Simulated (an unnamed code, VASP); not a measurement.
# Cross-check of In2O3 (partly crystallised In2O3) between VASP and the unnamed code

One calculation is typed for both programs; each brings its own data sets. How far apart do they land? The cell is taken from a series of runs on this material, whose earlier steps may have relaxed, scaled, displaced or heated it; both programs get it as it stands.

Program: the unnamed code. Level of theory: plane waves, with VASP 6.6.1 beside it; PBE. Results are calculated unless marked as measured.

### 1. Set-up

The cell holds 85 atoms: 34 In and 51 O. Its edges and angles: a = 10.561 Å, b = 10.561 Å, c = 10.561 Å, α = 90.0°, β = 90.0°, γ = 90.0°. As first built, before any earlier steps moved the atoms or strained the cell (in the runner's words): 85 atoms (34 Sc, 51 O) placed at random at 3.63 g/cm^3, melted at 5000 K for 10 ps at fixed volume with the Morse and Coulomb pair potential with partial charges (Pedone, Malavasi, Menziani, Cormack and Segre, J. Phys. Chem. B 110, 11780 (2006)). Quenched from 5000 K to 300 K at 10 K/ps and fixed volume, held 10 ps at zero pressure, then minimised at fixed cell. Then Sc was replaced by In and the cell scaled by 1.038 (the potential has no terms for the new elements, so the cell is a start for a DFT relaxation).

### 2. The unnamed code: single point, PBE

The unnamed code runs on its default PAW (the set named soft_2) files.

A single point takes one fixed geometry, so differences don't come from the geometry; what else differs is listed under the comparison.

The input, input.yaml:

```yaml
crystal:
  lattice:
    - [10.56142, 0.0, 0.0]
    - [0.0, 10.56142, 0.0]
    - [0.0, 0.0, 10.56142]
  atoms:
    - { symbol: In, position: [0.08861, 0.82545, 0.99279] }
    - { symbol: In, position: [0.17585, 0.5674, 0.84533] }
    - { symbol: In, position: [0.72887, 0.53097, 0.52458] }
    - { symbol: In, position: [0.93215, 0.64855, 0.22476] }
    - { symbol: In, position: [0.8002, 0.63705, 0.87605] }
    - { symbol: In, position: [0.96004, 0.32046, 0.66446] }
    - { symbol: In, position: [0.16792, 0.3492, 0.35344] }
    - { symbol: In, position: [0.94329, 0.07256, 0.1558] }
    - { symbol: In, position: [0.97805, 0.67851, 0.57987] }
    - { symbol: In, position: [0.34355, 0.59318, 0.57503] }
    - { symbol: In, position: [0.14543, 0.10646, 0.86571] }
    - { symbol: In, position: [0.49429, 0.78268, 0.31913] }
    - { symbol: In, position: [0.73165, 0.95429, 0.43148] }
    - { symbol: In, position: [0.26491, 0.07714, 0.20687] }
    - { symbol: In, position: [0.55035, 0.44096, 0.83289] }
    - { symbol: In, position: [0.04936, 0.37513, 0.04461] }
    - { symbol: In, position: [0.355, 0.3349, 0.07932] }
    - { symbol: In, position: [0.6146, 0.11363, 0.22319] }
    - { symbol: In, position: [0.44751, 0.72974, 0.96346] }
    - { symbol: In, position: [0.06566, 0.07925, 0.48877] }
    - { symbol: In, position: [0.82022, 0.3153, 0.35421] }
    - { symbol: In, position: [0.6762, 0.478, 0.15671] }
    - { symbol: In, position: [0.28105, 0.30552, 0.69936] }
    - { symbol: In, position: [0.61596, 0.78496, 0.68349] }
    - { symbol: In, position: [0.78623, 0.25053, 0.93372] }
    - { symbol: In, position: [0.17151, 0.83288, 0.35198] }
    - { symbol: In, position: [0.26653, 0.58948, 0.20635] }
    - { symbol: In, position: [0.24081, 0.85083, 0.71768] }
    - { symbol: In, position: [0.7193, 0.88187, 0.04844] }
    - { symbol: In, position: [0.64132, 0.18006, 0.65147] }
    - { symbol: In, position: [0.86301, 0.97388, 0.73963] }
    - { symbol: In, position: [0.46482, 0.33564, 0.42209] }
    - { symbol: In, position: [0.45005, 0.08963, 0.91879] }
    - { symbol: In, position: [0.38305, 0.04341, 0.50984] }
    - { symbol: O, position: [0.23065, 0.49028, 0.02783] }
    - { symbol: O, position: [0.9312, 0.48805, 0.56596] }
    - { symbol: O, position: [0.41739, 0.77024, 0.65204] }
    - { symbol: O, position: [0.20132, 0.99779, 0.02929] }
    - { symbol: O, position: [0.28811, 0.18067, 0.39387] }
    - { symbol: O, position: [0.99193, 0.7405, 0.39497] }
    - { symbol: O, position: [0.52641, 0.5047, 0.52572] }
    - { symbol: O, position: [0.84568, 0.36385, 0.10506] }
    - { symbol: O, position: [0.58339, 0.64498, 0.84147] }
    - { symbol: O, position: [0.44756, 0.6772, 0.15447] }
    - { symbol: O, position: [0.83797, 0.17557, 0.74641] }
    - { symbol: O, position: [0.33692, 0.02197, 0.76291] }
    - { symbol: O, position: [0.11693, 0.18262, 0.66793] }
    - { symbol: O, position: [0.91883, 0.88583, 0.09386] }
    - { symbol: O, position: [0.05592, 0.92988, 0.80432] }
    - { symbol: O, position: [0.56595, 0.08062, 0.42533] }
    - { symbol: O, position: [0.64571, 0.90311, 0.23796] }
    - { symbol: O, position: [0.06821, 0.39562, 0.82374] }
    - { symbol: O, position: [0.7762, 0.84151, 0.85907] }
    - { symbol: O, position: [0.4464, 0.23054, 0.60298] }
    - { symbol: O, position: [0.66384, 0.98114, 0.65531] }
    - { symbol: O, position: [0.90452, 0.97075, 0.54344] }
    - { symbol: O, position: [0.81055, 0.11324, 0.3065] }
    - { symbol: O, position: [0.30116, 0.24052, 0.89823] }
    - { symbol: O, position: [0.73257, 0.09417, 0.05269] }
    - { symbol: O, position: [0.30863, 0.67901, 0.39088] }
    - { symbol: O, position: [0.0867, 0.01527, 0.29372] }
    - { symbol: O, position: [0.20432, 0.93574, 0.53333] }
    - { symbol: O, position: [0.75771, 0.43675, 0.84335] }
    - { symbol: O, position: [0.52777, 0.91, 0.96754] }
    - { symbol: O, position: [0.26154, 0.74799, 0.89769] }
    - { symbol: O, position: [0.35605, 0.92958, 0.31382] }
    - { symbol: O, position: [0.52892, 0.42701, 0.03042] }
    - { symbol: O, position: [0.15766, 0.66936, 0.66255] }
    - { symbol: O, position: [0.3589, 0.48436, 0.76456] }
    - { symbol: O, position: [0.76254, 0.65042, 0.08386] }
    - { symbol: O, position: [0.3521, 0.41677, 0.27244] }
    - { symbol: O, position: [0.79109, 0.67581, 0.66031] }
    - { symbol: O, position: [0.17129, 0.25551, 0.16111] }
    - { symbol: O, position: [0.62066, 0.31623, 0.28071] }
    - { symbol: O, position: [2.0e-05, 0.64963, 0.9184] }
    - { symbol: O, position: [0.06845, 0.4916, 0.24021] }
    - { symbol: O, position: [0.14176, 0.74192, 0.17084] }
    - { symbol: O, position: [0.4393, 0.14915, 0.12076] }
    - { symbol: O, position: [0.98654, 0.17749, 0.9817] }
    - { symbol: O, position: [0.00155, 0.26168, 0.42955] }
    - { symbol: O, position: [0.5842, 0.22914, 0.84116] }
    - { symbol: O, position: [0.63051, 0.77764, 0.47002] }
    - { symbol: O, position: [0.72968, 0.32036, 0.53827] }
    - { symbol: O, position: [0.2463, 0.41726, 0.53011] }
    - { symbol: O, position: [0.783, 0.52554, 0.32771] }
kpoints:
  mp_grid: { grid: [1, 1, 1] }
hamiltonian:
  xc: pbe
scf:
  occupations: { method: fermi_dirac, width: 0.05 }
output:
  forces: true
  eigenvalues: true
  populations: true
  stress: true
```

On the command line:

```bash
> dft run input.yaml --threads 4 --pin off --max-ram 8192MiB --backend cpu --events-out ev --progress --plain --runs-dir out
```

Numbers of over 12 decimals in the logs are rounded to 6 here.

The program printed:

```text
Engine: dft, aarch64-unknown-linux-gnu
Pseudopotentials: kind: paw
Pseudopotential: In, paw, valence charge 13, recommended cutoff 420 eV (normal), In.paw
Pseudopotential: O, paw, valence charge 6, recommended cutoff 420 eV (normal), O.paw
Functional definition: PBE
  parameter kappa = 0.804
  parameter beta = 0.066725
  exchange = pbe_x(kappa = kappa, mu = beta*pi^2/3)
  correlation = pbe_c(beta = beta)
Crystal: 85 atoms, lattice volume = 1178.059 Å³
Basis set: ecut = 420 eV, 22983 PW (Γ), exchange–correlation on 144×144×144 points (8 copies of the dense FFT grid, shifted against one another)
Bands: 459, of which v1, the nominal top of the filled ones, is band 374 counted from 1 (373 counted from 0)
Symmetry: 1 space group operations
Space group: P1 (ITA 1), of the structure as read, at distance tolerance 1.1e-4 Å
k-points: 1
Non-local potential: In, projectors of the file, l = 0: 2, l = 1: 2, l = 2: 2, l = 3: 2
Non-local potential: O, projectors of the file, l = 0: 2, l = 1: 2, l = 2: 1
PAW form: soft (Blöchl's): semilocal exchange-correlation on the pseudo side does not see the compensation charge
PAW one-centre angular grid: In, 590 points (default); XC on 64 Gauss nodes
PAW one-centre angular grid: O, 110 points (default); XC on 64 Gauss nodes
Initial density: superposition of atomic densities (neutral atoms: chi_scale 0, normalization atom), corrected by the library's trained network
Initial wavefunctions: pseudopotential atomic-orbital guess
Functional: x = pbe(κ = 0.804, μ = 0.219515), c = pbe(β = 0.066725)
SCF iter   1: F=—  HF=-219258.234901 eV  |F-HF|=—  |Δ(HF+E_count)|=         —  Δρ=2.85e-3  dr2=1.17e-1  ethr=1.77e-3  ⟨swp⟩=5.0  Hψ=1547  notcnv=0  defer=72
preconditioner: auto → LDOS  [insulator: Δε(μ)=0.226 eV  Ē_g=15.554 eV  σ=0.050 eV  W_gap=0.81  n_scr=340 (ndim 8)  ℏωp=29.6 eV  f_vac=0.035  D(μ)=8.75/eV (n_scr^D=26)  ε∞_Penn≈4.6  β→1.0]
SCF iter   2: F=—  HF=-219258.234340 eV  |F-HF|=—  |Δ(HF+E_count)|=   5.61e-4  Δρ=1.35e-3  dr2=2.53e-2  ethr=1.57e-5  ⟨swp⟩=2.0  Hψ=902  notcnv=0  defer=77
SCF iter   3: F=—  HF=-219258.231184 eV  |F-HF|=—  |Δ(HF+E_count)|=   3.16e-3  Δρ=6.91e-4  dr2=1.03e-2  ethr=3.38e-6  ⟨swp⟩=2.0  Hψ=732  notcnv=0  defer=77
SCF iter   4: F=—  HF=-219258.229839 eV  |F-HF|=—  |Δ(HF+E_count)|=   1.35e-3  Δρ=3.84e-4  dr2=3.05e-3  ethr=1.37e-6  ⟨swp⟩=2.0  Hψ=698  notcnv=0  defer=77
SCF iter   5: F=—  HF=-219258.229484 eV  |F-HF|=—  |Δ(HF+E_count)|=   3.55e-4  Δρ=1.71e-4  dr2=6.32e-4  ethr=4.08e-7  ⟨swp⟩=2.0  Hψ=445  notcnv=0  defer=77
SCF iter   6: F=—  HF=-219258.229401 eV  |F-HF|=—  |Δ(HF+E_count)|=   8.26e-5  Δρ=7.81e-5  dr2=1.29e-4  ethr=8.44e-8  ⟨swp⟩=2.0  Hψ=457  notcnv=0  defer=77
SCF iter   7: F=—  HF=-219258.229391 eV  |F-HF|=—  |Δ(HF+E_count)|=   1.04e-5  Δρ=3.68e-5  dr2=2.91e-5  ethr=1.72e-8  ⟨swp⟩=2.0  Hψ=457  notcnv=0  defer=77
SCF iter   8: F=—  HF=-219258.230646 eV  |F-HF|=—  |Δ(HF+E_count)|=   1.26e-3  Δρ=1.67e-5  dr2=6.14e-6  ethr=3.90e-9  ⟨swp⟩=2.0  Hψ=753  notcnv=0  defer=77
SCF iter   9: F=—  HF=-219258.230646 eV  |F-HF|=—  |Δ(HF+E_count)|=   6.32e-7  Δρ=8.26e-6  dr2=1.36e-6  ethr=8.21e-10  ⟨swp⟩=2.0  Hψ=751  notcnv=0  defer=77
SCF iter  10: F=—  HF=-219258.230646 eV  |F-HF|=—  |Δ(HF+E_count)|=   1.77e-7  Δρ=3.84e-6  dr2=3.02e-7  ethr=1.82e-10  ⟨swp⟩=2.0  Hψ=751  notcnv=0  defer=77
SCF iter  11: F=-219258.230646 eV  HF=-219258.230646 eV  |F-HF|=5.68e-8  |Δ(HF+E_count)|=   3.56e-8  Δρ=1.84e-6  dr2=6.65e-8  ethr=1.34e-11  ⟨swp⟩=10.0  Hψ=2261  notcnv=0
SCF 1 converged in 11 iterations: F = -219258.230646 eV  dr2 = 6.65e-8
  greatest PAW one-centre occupation: 0.990 electrons in one spin orbital (limit 2), on the In atom at site 13 (counted from 0), in its partial waves of l = 2
SCF converged after 11 iterations
Free energy (F): -219258.230646 eV
Harris-Foulkes:  -219258.230646 eV  (|F-HF|=5.68e-8)
Internal energy: -219258.157834 eV  (E = F + TS)
E sigma→0 (E₀):  -219258.194240 eV
Entropy (-TS):   -0.072812 eV (-0.857 meV/atom)
Fermi energy:    8.130817 eV
--- Per-component energies (eV) ---
  E_band       = -635.439637
  E_kinetic    = 17188.441169
  E_local      = -53979.507998  (includes V_loc(G=0)·N_el)
  E_nonlocal   = 15062.182752
  E_hartree    = 20797.315015
  E_xc         = -11005.359458
  E_vxc        = -8089.135265  (∫ρ·V_xc dr)
  E_paw        = -149510.961486  (= ΣΔE_a)
  E_vpaw       = -12412.172185  (= ΣTr[D̂ρ^β])
  E_aug_tail   = 0.123026  (compensation charges beyond the density's cutoff)
  E_ewald      = -57810.390853
  E_smearing   = -0.072812  (= −TS)
  E_closure    = 0.000000  (closes the sum)
  Σ components = -219258.230646   (vs F -219258.230646, Δ=0.00e0)
--- Forces (eV/Å), atoms counted from 1 ---
  atom   1  In    -0.40332983     0.21600247     0.18544288
  atom   2  In    -0.48355372    -0.32428503     0.10038208
  atom   3  In    -0.78727125    -0.23510040     0.36405206
[...]
atom  45  O     -0.02767135     0.17084559     0.01334139
  atom  46  O     -0.24542350     0.22081328    -0.34530688
  atom  47  O     -0.13403458     0.12652390     0.04375155
  atom  48  O     -0.02779064    -0.28407508     0.32540262
  atom  49  O      0.05362825    -0.03350849     0.01026352
  atom  50  O      0.02870078     0.08932718     0.29635932
  atom  51  O      0.11469933     0.09170607    -0.01900811
  atom  52  O      0.21220073    -0.17594473     0.25941534
  atom  53  O     -0.30142980    -0.25491028    -0.32095241
  atom  54  O      0.02914416    -0.29059849    -0.35458535
  atom  55  O      0.36337322    -0.08806195    -0.03793949
  atom  56  O      0.01861659    -0.24013034    -0.15379560
  atom  57  O      0.09252892    -0.04378607     0.04016064
  atom  58  O      0.12440693    -0.12118155    -0.19828610
  atom  59  O      0.01071538    -0.02396754     0.08946541
  atom  60  O      0.21901954     0.13819366    -0.13651562
  atom  61  O     -0.17147767     0.00855848     0.14182914
  atom  62  O      0.09729540     0.18741713    -0.02241742
  atom  63  O     -0.31020956     0.05800788    -0.25060146
  atom  64  O      0.22855856    -0.07913645     0.08066268
  atom  65  O      0.07188438    -0.20323778     0.05857646
[...]
atom  78  O      0.06501276    -0.04014216    -0.27736263
  atom  79  O     -0.14332082     0.23908261     0.16582397
  atom  80  O     -0.12066365     0.18948170     0.43618237
  atom  81  O      0.09983625     0.03247794     0.01308037
  atom  82  O      0.16473662    -0.04753504    -0.13875191
  atom  83  O      0.30404746     0.02726021     0.09772308
  atom  84  O      0.29351656     0.05601329     0.08639198
  atom  85  O      0.20021318    -0.10675573    -0.02541784
  max |Σ_I F_I| component: 2.55e-5 eV/Å
--- Stress (GPa, compression-positive) ---
       -4.584847      -0.757055      -1.695956
       -0.757056       0.425726       1.682559
       -1.695956       1.682559      -2.485634
  P = ⅓ Tr σ = -2.2149 GPa (-22.149 kbar)
--- Band table (eV) ---
  k-point 0: bands = [... 370 lower, 7.8583, 7.9003, 7.9388, 7.9761, 8.2480, 10.8920, 11.0011, 11.0652, ... 81 higher]
--- Löwdin populations: 85 sites ---
  site symbol       q [e]
     0     In     11.8473
     1     In     11.8552
     2     In     11.8666
     3     In     11.8369
     4     In     11.8484
     5     In     11.8329
     6     In     11.8370
     7     In     11.8385
     8     In     11.8172
     9     In     11.8499
    10     In     11.8648
    11     In     11.8289
    12     In     11.8482
    13     In     11.8403
    14     In     11.8634
    15     In     11.8708
    16     In     11.8427
    17     In     11.8407
    18     In     11.8104
    19     In     11.8385
    20     In     11.8451
    21     In     11.8425
    22     In     11.8577
    23     In     11.8414
[...]
77      O      6.7214
    78      O      6.7022
    79      O      6.7198
    80      O      6.7117
    81      O      6.7170
    82      O      6.7412
    83      O      6.7365
    84      O      6.7069
  spilling = 0.002997 (of n_electrons = 748.000000)
```

Run time: 22 s. Hardware: 4 threads of Arm Neoverse V2, shared host; peak memory 1.7 GiB.

Reading the cycles: dr2 is the Hartree energy of the density residual (eV), the measure of convergence; HF is the Harris–Foulkes estimate of the energy, which meets the free energy F at convergence.

The run ends at a pressure of -2.21 GPa, with forces up to 1.1 eV/Å.

[end of part 1 of 2]

[Lines on the potential files, build, host, timing and source positions are cut from VASP's logs without a mark.]

[Logs are printed without paths, hosts, clocks, repeated set-up lines and the standing remarks that a program may print on its own settings, such as how far it seeks lower states.]

[Hosts, paths, dates, database ids (printed as entryN), source tags and the programs' standing remarks are cut or masked in the printed files.]

[VASP runs that did not converge can be left out without a line of their own.]
